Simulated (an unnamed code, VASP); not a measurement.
# CsAu in two plane-wave programs

One calculation is typed for both programs; each brings its own data sets and cutoff. How far apart do they land? The cell is taken from a series of VASP runs on this material, whose earlier steps may have relaxed, scaled or displaced it; both programs get it as it stands.

Calculated with the unnamed code; plane waves, with VASP 6.6.1 beside it; relaxation of cell and atoms at r2SCAN with rVV10.

## Step 1: Set-up

It takes space group Pm-3m (No. 221, cubic). The conventional cell has a = 4.205 Å, b = 4.205 Å, c = 4.205 Å, α = 90.00°, β = 90.00°, γ = 90.00°. Au has 8 Cs at 3.64 Å nearest. Nearest to Cs lie 8 Au at 3.64 Å. Farther neighbours are not listed.

## Step 2: VASP: relaxation of cell and atoms, r2SCAN with rVV10

The relaxed volume is the usual yardstick between codes: its relative difference is about their pressure difference at one cell divided by the bulk modulus.

Lines of VASP's logs that name or quote its potential files are left out.

INCAR

```
SYSTEM = CsAu
PREC = Accurate
ENCUT = 450
EDIFF = 1E-06
NELM = 100
ISMEAR = 1
SIGMA = 0.15
LREAL = .FALSE.
ALGO = Normal
METAGGA = R2SCAN
LUSE_VDW = .TRUE.
IVDW_NL = 2
BPARAM = 11.95
CPARAM = 0.0093
LASPH = .TRUE.
NBANDS = 16
LORBIT = 11
LWAVE = .FALSE.
LCHARG = .FALSE.
KPAR = 4
IBRION = 2
NSW = 50
ISIF = 3
EDIFFG = -0.006
```

POSCAR

```
CsAu
1.0
    4.2052538032      0.0000000000      0.0000000000
    0.0000000000      4.2052538032      0.0000000000
    0.0000000000      0.0000000000      4.2052538032
Au Cs
1 1
Direct
    0.0000000000      0.0000000000      0.0000000000
    0.5000000000      0.5000000000      0.5000000000
```

KPOINTS

```
Automatic mesh
0
Gamma
10 10 10
0 0 0
```

PAW data sets: Au and Cs_sv (PBE family, release 64).

Started as:

```console
mpirun -np 4 vasp_std
```

Numbers of over 12 decimals in the logs are rounded to 6 here.

Log:

```text
[banner, memory and clock lines left out]
running    4 mpi-ranks, on    1 nodes
 distrk:  each k-point on    1 cores,    4 groups
 distr:  one band on    1 cores,    1 groups

 POSCAR found type information on POSCAR AuCs
 POSCAR found :  2 types and       2 ions
|                                                                             |
|               ----> ADVICE to this user running VASP <----                  |
|                                                                             |
|     You have switched on vdW-DFT.                                           |
|     This routine was written and supplied by Jiri Klimes. We recommend      |
|     that you carefully read and cite the following publications:            |
|       J. Klimes, D.R. Bowler, A. Michelides                                 |
|          J. Phys.: Cond Matt. 22 022201 (2010)                              |
|       J. Klimes, D.R. Bowler, A. Michelides                                 |
|          Phys. Rev. B. 83, 195131 (2011)                                    |
|     and references therein.                                                 |
|                                                                             |

|                                                                             |
|               ----> ADVICE to this user running VASP <----                  |
|                                                                             |
|     You enforced a specific xc type in the INCAR file but a different       |
|     [... a line on the potential file left out ...]
|     I HOPE YOU KNOW WHAT YOU ARE DOING!                                     |
|                                                                             |

 LDA part: xc-table for (None), standard interpolation
 POSCAR, INCAR and KPOINTS ok, starting setup
 FFT: planning ... GRIDC
 FFT: planning ... GRID_SOFT
 FFT: planning ... GRID
 WAVECAR not read
 entering main loop
       N       E                     dE             d eps       ncg     rms          rms(c)
Total rVV10 correction in eV:      0.6895574    26.3583802
Total rVV10 correction in eV:      0.6895574    26.3583802
Total rVV10 correction in eV:      0.6895574    26.3583802
Total rVV10 correction in eV:      0.6895574    26.3583802
DAV:   1     0.298450956850E+02    0.29845E+02   -0.82942E+03  1824   0.967E+02
DAV:   2    -0.770623071544E+02   -0.10691E+03   -0.10124E+03  2344   0.199E+02
DAV:   3    -0.817529892000E+02   -0.46907E+01   -0.46817E+01  2248   0.439E+01
DAV:   4    -0.817841928646E+02   -0.31204E-01   -0.31202E-01  2248   0.390E+00
DAV:   5    -0.817844932223E+02   -0.30036E-03   -0.30035E-03  2280   0.379E-01    0.329E+00
Total rVV10 correction in eV:      0.6834669    26.3583806
Total rVV10 correction in eV:      0.6834669    26.3583806
Total rVV10 correction in eV:      0.6834669    26.3583806
Total rVV10 correction in eV:      0.6834669    26.3583806
DAV:   6    -0.757156735053E+02    0.60688E+01   -0.32684E+00  1880   0.136E+01    0.250E+00
Total rVV10 correction in eV:      0.6884406    26.3583807
Total rVV10 correction in eV:      0.6884406    26.3583807
Total rVV10 correction in eV:      0.6884406    26.3583807
Total rVV10 correction in eV:      0.6884406    26.3583807
DAV:   7    -0.756506671344E+02    0.65006E-01   -0.14543E-01  2256   0.265E+00    0.107E+00
Total rVV10 correction in eV:      0.6979972    26.3583807
Total rVV10 correction in eV:      0.6979972    26.3583807
Total rVV10 correction in eV:      0.6979972    26.3583807
Total rVV10 correction in eV:      0.6979972    26.3583807
DAV:   8    -0.756379311305E+02    0.12736E-01   -0.24178E-01  2176   0.306E+00    0.798E-01
Total rVV10 correction in eV:      0.6981243    26.3583807
Total rVV10 correction in eV:      0.6981243    26.3583807
Total rVV10 correction in eV:      0.6981243    26.3583807
Total rVV10 correction in eV:      0.6981243    26.3583807
DAV:   9    -0.756322132437E+02    0.57179E-02   -0.30460E-02  1856   0.127E+00    0.197E-01
Total rVV10 correction in eV:      0.6978793    26.3583807
Total rVV10 correction in eV:      0.6978793    26.3583807
Total rVV10 correction in eV:      0.6978793    26.3583807
Total rVV10 correction in eV:      0.6978793    26.3583807
DAV:  10    -0.756333268454E+02   -0.11136E-02   -0.17302E-02  2056   0.903E-01    0.319E-01
Total rVV10 correction in eV:      0.6987421    26.3583807
Total rVV10 correction in eV:      0.6987421    26.3583807
Total rVV10 correction in eV:      0.6987421    26.3583807
Total rVV10 correction in eV:      0.6987421    26.3583807
DAV:  11    -0.756321816109E+02    0.11452E-02   -0.55148E-03  1904   0.489E-01    0.175E-02
Total rVV10 correction in eV:      0.6987055    26.3583807
Total rVV10 correction in eV:      0.6987055    26.3583807
Total rVV10 correction in eV:      0.6987055    26.3583807
Total rVV10 correction in eV:      0.6987055    26.3583807
DAV:  12    -0.756321975177E+02   -0.15907E-04   -0.10693E-04  2088   0.598E-02    0.601E-03
Total rVV10 correction in eV:      0.6987020    26.3583807
Total rVV10 correction in eV:      0.6987020    26.3583807
Total rVV10 correction in eV:      0.6987020    26.3583807
Total rVV10 correction in eV:      0.6987020    26.3583807
DAV:  13    -0.756321971572E+02    0.36050E-06   -0.90694E-07  1880   0.686E-03
Total rVV10 correction in eV:      0.6987371    26.3583807
Total rVV10 correction in eV:      0.6987371    26.3583807
Total rVV10 correction in eV:      0.6987371    26.3583807
Total rVV10 correction in eV:      0.6987371    26.3583807
Total rVV10 correction in eV:      0.6987148    26.3583807
Total rVV10 correction in eV:      0.6987148    26.3583807
Total rVV10 correction in eV:      0.6987148    26.3583807
Total rVV10 correction in eV:      0.6987148    26.3583807
   1 F= -.75632197E+02 E0= -.75632200E+02  d E =-.756322E+02
 curvature:   0.00 expect dE= 0.000E+00 dE for cont linesearch  0.000E+00
 trial: gam= 0.00000 g(F)=  0.000E+00 g(S)=  0.424E-04 ort = 0.000E+00 (trialstep = 0.100E+01)
 search vector abs. value=  0.424E-04
 bond charge predicted
       N       E                     dE             d eps       ncg     rms          rms(c)
Total rVV10 correction in eV:      0.6986563    26.3583807
Total rVV10 correction in eV:      0.6986563    26.3583807
Total rVV10 correction in eV:      0.6986563    26.3583807
Total rVV10 correction in eV:      0.6986563    26.3583807
DAV:   1    -0.756327695393E+02   -0.57202E-03   -0.10719E-02  1800   0.782E-01    0.159E-01
Total rVV10 correction in eV:      0.6991813    26.3583807
Total rVV10 correction in eV:      0.6991813    26.3583807
Total rVV10 correction in eV:      0.6991813    26.3583807
Total rVV10 correction in eV:      0.6991813    26.3583807
DAV:   2    -0.756322356323E+02    0.53391E-03   -0.18914E-03  1824   0.298E-01    0.445E-02
Total rVV10 correction in eV:      0.6992815    26.3583807
Total rVV10 correction in eV:      0.6992815    26.3583807
Total rVV10 correction in eV:      0.6992815    26.3583807
Total rVV10 correction in eV:      0.6992815    26.3583807
DAV:   3    -0.756322125436E+02    0.23089E-04   -0.66045E-05  1920   0.521E-02    0.315E-02
Total rVV10 correction in eV:      0.6993620    26.3583807
Total rVV10 correction in eV:      0.6993620    26.3583807
Total rVV10 correction in eV:      0.6993620    26.3583807
Total rVV10 correction in eV:      0.6993620    26.3583807
DAV:   4    -0.756322010319E+02    0.11512E-04   -0.32689E-05  1976   0.286E-02    0.435E-03
Total rVV10 correction in eV:      0.6993832    26.3583807
Total rVV10 correction in eV:      0.6993832    26.3583807
Total rVV10 correction in eV:      0.6993832    26.3583807
Total rVV10 correction in eV:      0.6993832    26.3583807
DAV:   5    -0.756321993122E+02    0.17197E-05   -0.31674E-06  1888   0.132E-02    0.464E-03
Total rVV10 correction in eV:      0.6993844    26.3583807
Total rVV10 correction in eV:      0.6993844    26.3583807
Total rVV10 correction in eV:      0.6993844    26.3583807
Total rVV10 correction in eV:      0.6993844    26.3583807
DAV:   6    -0.756321986756E+02    0.63658E-06   -0.35510E-07  1000   0.422E-03
Total rVV10 correction in eV:      0.6993849    26.3583807
Total rVV10 correction in eV:      0.6993849    26.3583807
Total rVV10 correction in eV:      0.6993849    26.3583807
Total rVV10 correction in eV:      0.6993849    26.3583807
Total rVV10 correction in eV:      0.6993862    26.3583807
Total rVV10 correction in eV:      0.6993862    26.3583807
Total rVV10 correction in eV:      0.6993862    26.3583807
Total rVV10 correction in eV:      0.6993862    26.3583807
   2 F= -.75632199E+02 E0= -.75632202E+02  d E =-.151845E-05
 trial-energy change:   -0.000002  1 .order   -0.000015   -0.000042    0.000012
 step:   0.4152(harm=  0.7741)  dis= 0.00000  next Energy=   -75.632205 (dE=-0.784E-05)
 reached required accuracy - stopping structural energy minimisation
```

Hardware: 4 MPI ranks of AMD EPYC 7R43 (Zen 3), shared host.

From OUTCAR (step 2):

```text
ion  position               nearest neighbor table
   1  0.000  0.000  0.000-
   2  0.500  0.500  0.500-

  LATTYP: Found a simple cubic cell.
 ALAT       =     4.2052538032

 Subroutine GETGRP returns: Found 48 space group operations
 (whereof 48 operations were pure point group operations)

The static configuration has the point symmetry O_h .

 Found     56 irreducible k-points:

   k-points           NKPTS =     56   k-points in BZ     NKDIM =     56   number of bands    NBANDS=     16

   dimension x,y,z NGX =    30 NGY =   30 NGZ =   30
   dimension x,y,z NGXF=    60 NGYF=   60 NGZF=   60

   ENCUT  =  450.0 eV  33.07 Ry    5.75 a.u.   7.27  7.27  7.27*2*pi/ulx,y,z

   NELECT =      20.0000    total number of electrons

 k-points in reciprocal lattice and weights: Automatic mesh
   0.00000000  0.00000000  0.00000000       0.001
   0.10000000  0.00000000  0.00000000       0.006
   0.20000000  0.00000000  0.00000000       0.006
   0.30000000  0.00000000  0.00000000       0.006
   0.40000000  0.00000000  0.00000000       0.006
   0.50000000  0.00000000  0.00000000       0.003
   0.10000000  0.10000000  0.00000000       0.012
   0.20000000  0.10000000  0.00000000       0.024
   0.30000000  0.10000000  0.00000000       0.024
[...]
0.50000000  0.50000000  0.40000000       0.006
   0.50000000  0.50000000  0.50000000       0.001

 average (electrostatic) potential at core
       1 -74.9281       2 -54.4287

 E-fermi :   2.2084

 k-point     1 :       0.0000    0.0000    0.0000
  band No.  band energies     occupation
    ...
      6      -0.6562      2.00000
      7      -0.6562      2.00000
      8      -0.2024      2.00000
      9      -0.2024      2.00000
     10      -0.2024      2.00000
     11       6.3635      0.00000
     12       6.3635      0.00000
     13       9.1502      0.00000
     14       9.1502      0.00000
     15       9.1502      0.00000
    ...

 k-point     2 :       0.1000    0.0000    0.0000
  band No.  band energies     occupation
    ...
      6      -0.6461      2.00000
      7      -0.6093      2.00000
      8      -0.2001      2.00000
      9      -0.2001      2.00000
     10      -0.1989      2.00000
     11       6.3372      0.00000
     12       6.3586      0.00000
     13       8.7168      0.00000
     14       8.7381      0.00000
     15       8.7381      0.00000
    ...

 k-point     3 :       0.2000    0.0000    0.0000
  band No.  band energies     occupation
    ...
      6      -0.5272      2.00000
      7      -0.4543      2.00000
      8      -0.1932      2.00000
      9      -0.1932      2.00000
     10      -0.1897      2.00000
     11       5.8567      0.00000
     12       6.3450      0.00000
     13       8.0321      0.00000
     14       8.0321      0.00000
     15       8.5815      0.00000
    ...

  Total       -0.0070662     -0.0070662     -0.0070662      0.0000000      0.0000000      0.0000000
  in kB       -0.1519714     -0.1519714     -0.1519714      0.0000000      0.0000000      0.0000000
  external PRESSURE =      -0.1519714 kB  Pullay stress =       0.0000000 kB

  energy-cutoff  :      450.00
  volume of cell :       74.50
      direct lattice vectors                 reciprocal lattice vectors
     4.207709736  0.000000000 -0.000000000     0.237658979 -0.000000000  0.000000000
     0.000000000  4.207709736  0.000000000    -0.000000000  0.237658979 -0.000000000
     0.000000000  0.000000000  4.207709736     0.000000000 -0.000000000  0.237658979

 POSITION                                       TOTAL-FORCE (eV/Angst)
 -----------------------------------------------------------------------------------
      0.00000      0.00000      0.00000         0.000000     -0.000000      0.000000
      2.10385      2.10385      2.10385        -0.000000      0.000000      0.000000
 -----------------------------------------------------------------------------------
    total drift:                               -0.000000     -0.000000     -0.000000

  FREE ENERGIE OF THE ION-ELECTRON SYSTEM (eV)
  ---------------------------------------------------
  free  energy   TOTEN  =       -75.6321986756 eV

  energy  without entropy=      -75.6322075219  energy(sigma->0) =      -75.63220162

 reached required accuracy - stopping structural energy minimisation

 total charge
# of ion       s       p       d       tot
------------------------------------------
    1        0.849   0.019   8.821   9.688
    2        1.861   4.681   0.050   6.592
--------------------------------------------------
tot          2.710   4.700   8.871  16.281

[... 3 further parts left out ...]
```

Methfessel-Paxton smearing is not meant for a cell with a gap.

[end of part 1 of 2]

[Lines on the potential files, build, host, timing and source positions are cut from VASP's logs without a mark.]

[Logs are printed without paths, hosts, clocks, repeated set-up lines and the standing remarks that a program may print on its own settings, such as how far it seeks lower states.]

[Hosts, paths, dates, database ids (printed as entryN), source tags and the programs' standing remarks are cut or masked in the printed files.]
